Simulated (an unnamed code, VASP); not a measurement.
# Cross-check of TiS2 between VASP and the unnamed code

Wanted: the spread between two codes on one cell, functional and k mesh. The cell is taken from a series of runs on this material, whose earlier steps may have relaxed, scaled, displaced or heated it; both programs get it as it stands.

Method: plane waves, with VASP 6.6.1 beside it; PBE with D3(BJ), in the unnamed code.

## 1. Set-up

The structure is trigonal, space group P-3m1 (No. 164). The conventional cell has a = 3.354 Å, b = 3.354 Å, c = 5.744 Å, α = 90.00°, β = 90.00°, γ = 120.00°. S has 3 Ti at 2.41 Å nearest. Nearest to Ti lie 6 S at 2.41 Å. Farther neighbours and most contacts between anions are not listed.

## 2. The unnamed code: zone-centre phonons, PBE with D3(BJ)

The unnamed code runs on its PAW soft_1 files.

Second derivatives magnify differences that forces hide, and they need a tight electronic threshold.

input.yaml

```yaml
crystal:
  lattice:
    - [3.354362791, 0.0, 0.0]
    - [-1.6771813955, 2.9049633906, 0.0]
    - [0.0, 0.0, 5.7440694821]
  atoms:
    - { symbol: S, position: [0.3333333344, 0.6666666656, 0.2502280974] }
    - { symbol: S, position: [0.6666666656, 0.3333333344, 0.7497719026] }
    - { symbol: Ti, position: [0.0, 0.0, 0.0] }
kpoints:
  mp_grid: { grid: [15, 15, 8] }
hamiltonian:
  xc: pbe
  dispersion: d3bj
  pseudopotentials: { kind: paw, paw: { folder: soft_1 } }
scf:
  occupations: { method: methfessel_paxton, width: 0.2 }
output:
  eigenvalues: true
phonons:
  method: dfpt
```

The run is started by

```sh
$ dft run input.yaml --threads 4 --pin off --max-ram 10240MiB --backend cpu --events-out ev --progress --plain --runs-dir out
```

Numbers of over 12 decimals in the logs are rounded to 6 here.

The log of the run:

```text
Engine: dft, x86_64-unknown-linux-gnu
Pseudopotentials: kind: paw
Pseudopotential: S, paw, valence charge 6, recommended cutoff 420 eV (normal), soft_1/S.paw
Pseudopotential: Ti, paw, valence charge 12, recommended cutoff 420 eV (normal), soft_1/Ti.paw
Functional definition: PBE
  parameter kappa = 0.804
  parameter beta = 0.066725
  exchange = pbe_x(kappa = kappa, mu = beta*pi^2/3)
  correlation = pbe_c(beta = beta)
Crystal: 3 atoms, lattice volume = 55.972 Å³
Basis set: ecut = 420 eV, 1123 PW (Γ), exchange–correlation on 48×48×80 points (8 copies of the dense FFT grid, shifted against one another)
Bands: 16, of which v1, the nominal top of the filled ones, is band 12 counted from 1 (11 counted from 0)
Symmetry: 12 space group operations
k-points: 488 of 1800 (irreducible under 2 space group operations, time reversal used)
Non-local potential: S, projectors of the file, l = 0: 2, l = 1: 2, l = 2: 1
Non-local potential: Ti, projectors of the file, l = 0: 3, l = 1: 2, l = 2: 3, l = 3: 1
PAW form: soft (Blöchl's): semilocal exchange-correlation on the pseudo side does not see the compensation charge
PAW one-centre angular grid: S, 110 points (default); XC on 64 Gauss nodes
PAW one-centre angular grid: Ti, 590 points (default); XC on 64 Gauss nodes
Initial density: superposition of atomic densities (chi_scale 0.1, normalization cell, long waves kept (reshape's long-wave potential 0.07 eV rms))
Initial wavefunctions: pseudopotential atomic-orbital guess
Functional: x = pbe(κ = 0.804, μ = 0.219515), c = pbe(β = 0.066725)
SCF iter   1: F=—  HF=-4310.629643 eV  |F-HF|=—  |Δ(HF+E_count)|=         —  Δρ=9.10e-2  dr2=1.47e1  ethr=3.10e-3  ⟨swp⟩=5.6  Hψ=42605  notcnv=0
preconditioner: auto → Kerker (q_TF=auto, 2.369 Å⁻¹)  [metal: Δε(μ)=0.010 eV  Ē_g=6.492 eV  σ=0.200 eV  W_gap=0.04  n_scr=10 (ndim 8)  ℏωp=19.9 eV  f_vac=0.000  D(μ)=1.42/eV (n_scr^D=2)]
SCF iter   2: F=—  HF=-4309.513279 eV  |F-HF|=—  |Δ(HF+E_count)|=    1.12e0  S|Δr|=    0.00e0  Δρ=4.72e-2  dr2=4.92e0  ethr=3.10e-3  ⟨swp⟩=2.7  Hψ=13987  notcnv=0
SCF iter   3: F=—  HF=-4308.854730 eV  |F-HF|=—  |Δ(HF+E_count)|=   6.59e-1  S|Δr|=    0.00e0  Δρ=1.02e-2  dr2=2.09e-1  ethr=3.10e-3  ⟨swp⟩=3.0  Hψ=13577  notcnv=0
SCF iter   4: F=—  HF=-4308.827748 eV  |F-HF|=—  |Δ(HF+E_count)|=   2.70e-2  S|Δr|=    0.00e0  Δρ=4.00e-3  dr2=1.68e-2  ethr=8.70e-4  ⟨swp⟩=1.3  Hψ=11514  notcnv=0
SCF iter   5: F=—  HF=-4308.829894 eV  |F-HF|=—  |Δ(HF+E_count)|=   2.15e-3  S|Δr|=    0.00e0  Δρ=1.74e-3  dr2=2.54e-3  ethr=6.99e-5  ⟨swp⟩=2.0  Hψ=10823  notcnv=0
SCF iter   6: F=—  HF=-4308.830699 eV  |F-HF|=—  |Δ(HF+E_count)|=   8.06e-4  S|Δr|=    0.00e0  Δρ=5.54e-4  dr2=2.32e-4  ethr=1.06e-5  ⟨swp⟩=2.0  Hψ=10630  notcnv=0
SCF iter   7: F=—  HF=-4308.830756 eV  |F-HF|=—  |Δ(HF+E_count)|=   5.67e-5  S|Δr|=    0.00e0  Δρ=1.16e-4  dr2=1.18e-5  ethr=9.65e-7  ⟨swp⟩=2.2  Hψ=11525  notcnv=0
SCF iter   8: F=—  HF=-4308.830763 eV  |F-HF|=—  |Δ(HF+E_count)|=   6.53e-6  S|Δr|=    0.00e0  Δρ=2.21e-5  dr2=3.37e-7  ethr=4.91e-8  ⟨swp⟩=2.1  Hψ=11021  notcnv=0
SCF iter   9: F=—  HF=-4308.830764 eV  |F-HF|=—  |Δ(HF+E_count)|=   1.22e-6  S|Δr|=    0.00e0  Δρ=9.25e-6  dr2=7.08e-8  ethr=1.40e-9  ⟨swp⟩=2.0  Hψ=11889  notcnv=0
SCF iter  10: F=—  HF=-4308.830764 eV  |F-HF|=—  |Δ(HF+E_count)|=   7.81e-9  S|Δr|=    0.00e0  Δρ=1.32e-6  dr2=1.01e-9  ethr=2.95e-10  ⟨swp⟩=2.1  Hψ=10239  notcnv=0
SCF iter  11: F=—  HF=-4308.830764 eV  |F-HF|=—  |Δ(HF+E_count)|=   1.35e-9  S|Δr|=    0.00e0  Δρ=5.08e-7  dr2=1.70e-10  ethr=4.19e-12  ⟨swp⟩=2.1  Hψ=13757  notcnv=0
SCF iter  12: F=-4308.830764 eV  HF=-4308.830764 eV  |F-HF|=8.19e-12  |Δ(HF+E_count)|=  8.55e-11  S|Δr|=    0.00e0  Δρ=8.93e-8  dr2=4.82e-12  ethr=1.00e-12  ⟨swp⟩=5.6  Hψ=41289  notcnv=0
the search or the solves at the SCF's close seem to have found levels that the self-consistency loop had missed (the run counts 5). By its estimate they hold under 1e-12 electrons; where the run keeps them, the occupations were computed again with them
SCF 1 converged in 12 iterations: F = -4308.830764 eV  dr2 = 4.82e-12
  greatest PAW one-centre occupation: 0.999 electrons in one spin orbital (limit 2), on the Ti atom at site 2 (counted from 0), in its partial waves of l = 0
DFPT response loops at Γ: preconditioner auto → Kerker (q_TF=auto, 2.369 Å⁻¹) (partly filled bands, converged f_vac=0.008); β = 1.00, the filter's whole step (`scf.mixing.beta` (0.50) is not read by the response loops under this deck's `scf.mixing.preconditioner`; to damp them name `kerker` or `kerker_dos`, under which they read `scf.mixing.beta`, and type it under 1.00, their step now; both keys bind the ground state too); Broyden in place of MSR1
SCF converged after 12 iterations
Stability not checked: this state was not tested for a lower state beside it, because cold or Methfessel-Paxton smearing, or corrected tetrahedra, fill the levels in a way that the test cannot read (fill_not_monotonic; see scf.lower_state_search)
Free energy (F): -4308.830764 eV
Harris-Foulkes:  -4308.830764 eV  (|F-HF|=8.19e-12)
Internal energy: -4308.833005 eV  (E = F + TS)
E sigma→0 (E₀):  -4308.831324 eV
Entropy (-TS):   0.002241 eV (0.747 meV/atom)
Fermi energy:    8.078764 eV
Step filling:    the computed levels leave a gap of 0.0000 eV = 0.0 smearing widths at the electron count; against every level under it full and every level over it empty, smearing changes F+E_penalty+E_count by +0.975 meV and its σ→0 estimate by +0.415 meV
--- Per-component energies (eV) ---
  E_band       = -207.623307
  E_kinetic    = 491.285625
  E_local      = -1641.743011  (includes V_loc(G=0)·N_el)
  E_nonlocal   = 128.151844
  E_hartree    = 658.719012
  E_xc         = -294.756259
  E_vxc        = -311.917872  (∫ρ·V_xc dr)
  E_paw        = -2257.913726  (= ΣΔE_a)
  E_vpaw       = -190.837856  (= ΣTr[D̂ρ^β])
  E_aug_tail   = -0.000073  (compensation charges beyond the density's cutoff)
  E_ewald      = -1391.394064
  E_disp       = -1.182352  (pairwise vdW)
  E_smearing   = 0.002241  (= −TS)
  E_closure    = -0.000000  (closes the sum)
  Σ components = -4308.830764   (vs F -4308.830764, Δ=0.00e0)
--- Band table (eV; the first three rows and the last of 488) ---
  k-point 0: bands = [... 8 lower, 5.4010, 7.9670, 8.2960, 8.2960, 8.6560, 8.6560, 8.9552, 11.6664]
  k-point 1: bands = [... 8 lower, 5.4068, 7.5621, 8.2705, 8.2705, 8.6539, 8.6539, 9.1700, 11.7082]
  k-point 2: bands = [... 8 lower, 5.4209, 6.7902, 8.2109, 8.2109, 8.6484, 8.6484, 9.4348, 11.8091]
  k-point 487: bands = [... 8 lower, 4.8111, 5.1048, 5.4790, 6.2943, 9.1412, 9.7355, 10.0326, 11.0366]
--- Phonons (Γ-DFPT): 4 representative perturbations + reference, on 488 of 1800 k-points (Σ response iterations 12) ---
  k mesh reduced under 2 symmetry operations, with k and −k counted as one. Each operation leaves every solved perturbation unchanged. A smaller set is not used because it would not reduce the number of displacements times k-points to solve
  ASR residual: 4.194e-5 → 0.000e0 eV/Å²; symmetrization residual: 4.502e-6 eV/Å²
  pairwise dispersion correction: d3bj (s6 = 1.0, s8 = 0.7875, a1 = 0.4289, a2_bohr = 4.4407), with the weights of each atom's references fixed at the reference crystal's, and the forces and stress that the weights' published response gives there kept as a pressure on the atom's counted neighbours (hamiltonian.dispersion)
  ASR residual per site (eV/Å²): 4.19e-5 4.19e-5 3.14e-5
  Γ frequencies (cm⁻¹): 0.00 0.00 0.00 160.47 160.47 239.58 239.58 335.42 373.73
  non-analytic LO–TO correction: not included (Born effective charges unavailable; polar crystals: no LO–TO splitting at Γ)
```

Wall time 98 s (4 threads of Intel Xeon at 2.50GHz (Skylake/Cascade Lake), shared host); peak memory 1.5 GiB.

(Part 1 of 2 ends here.)

[Lines on the potential files, build, host, timing and source positions are cut from VASP's logs without a mark.]

[Logs are printed without paths, hosts, clocks, repeated set-up lines and the standing remarks that a program may print on its own settings, such as how far it seeks lower states.]

[Hosts, paths, dates, database ids (printed as entryN), source tags and the programs' standing remarks are cut or masked in the printed files.]

[VASP runs that did not converge can be left out without a line of their own.]
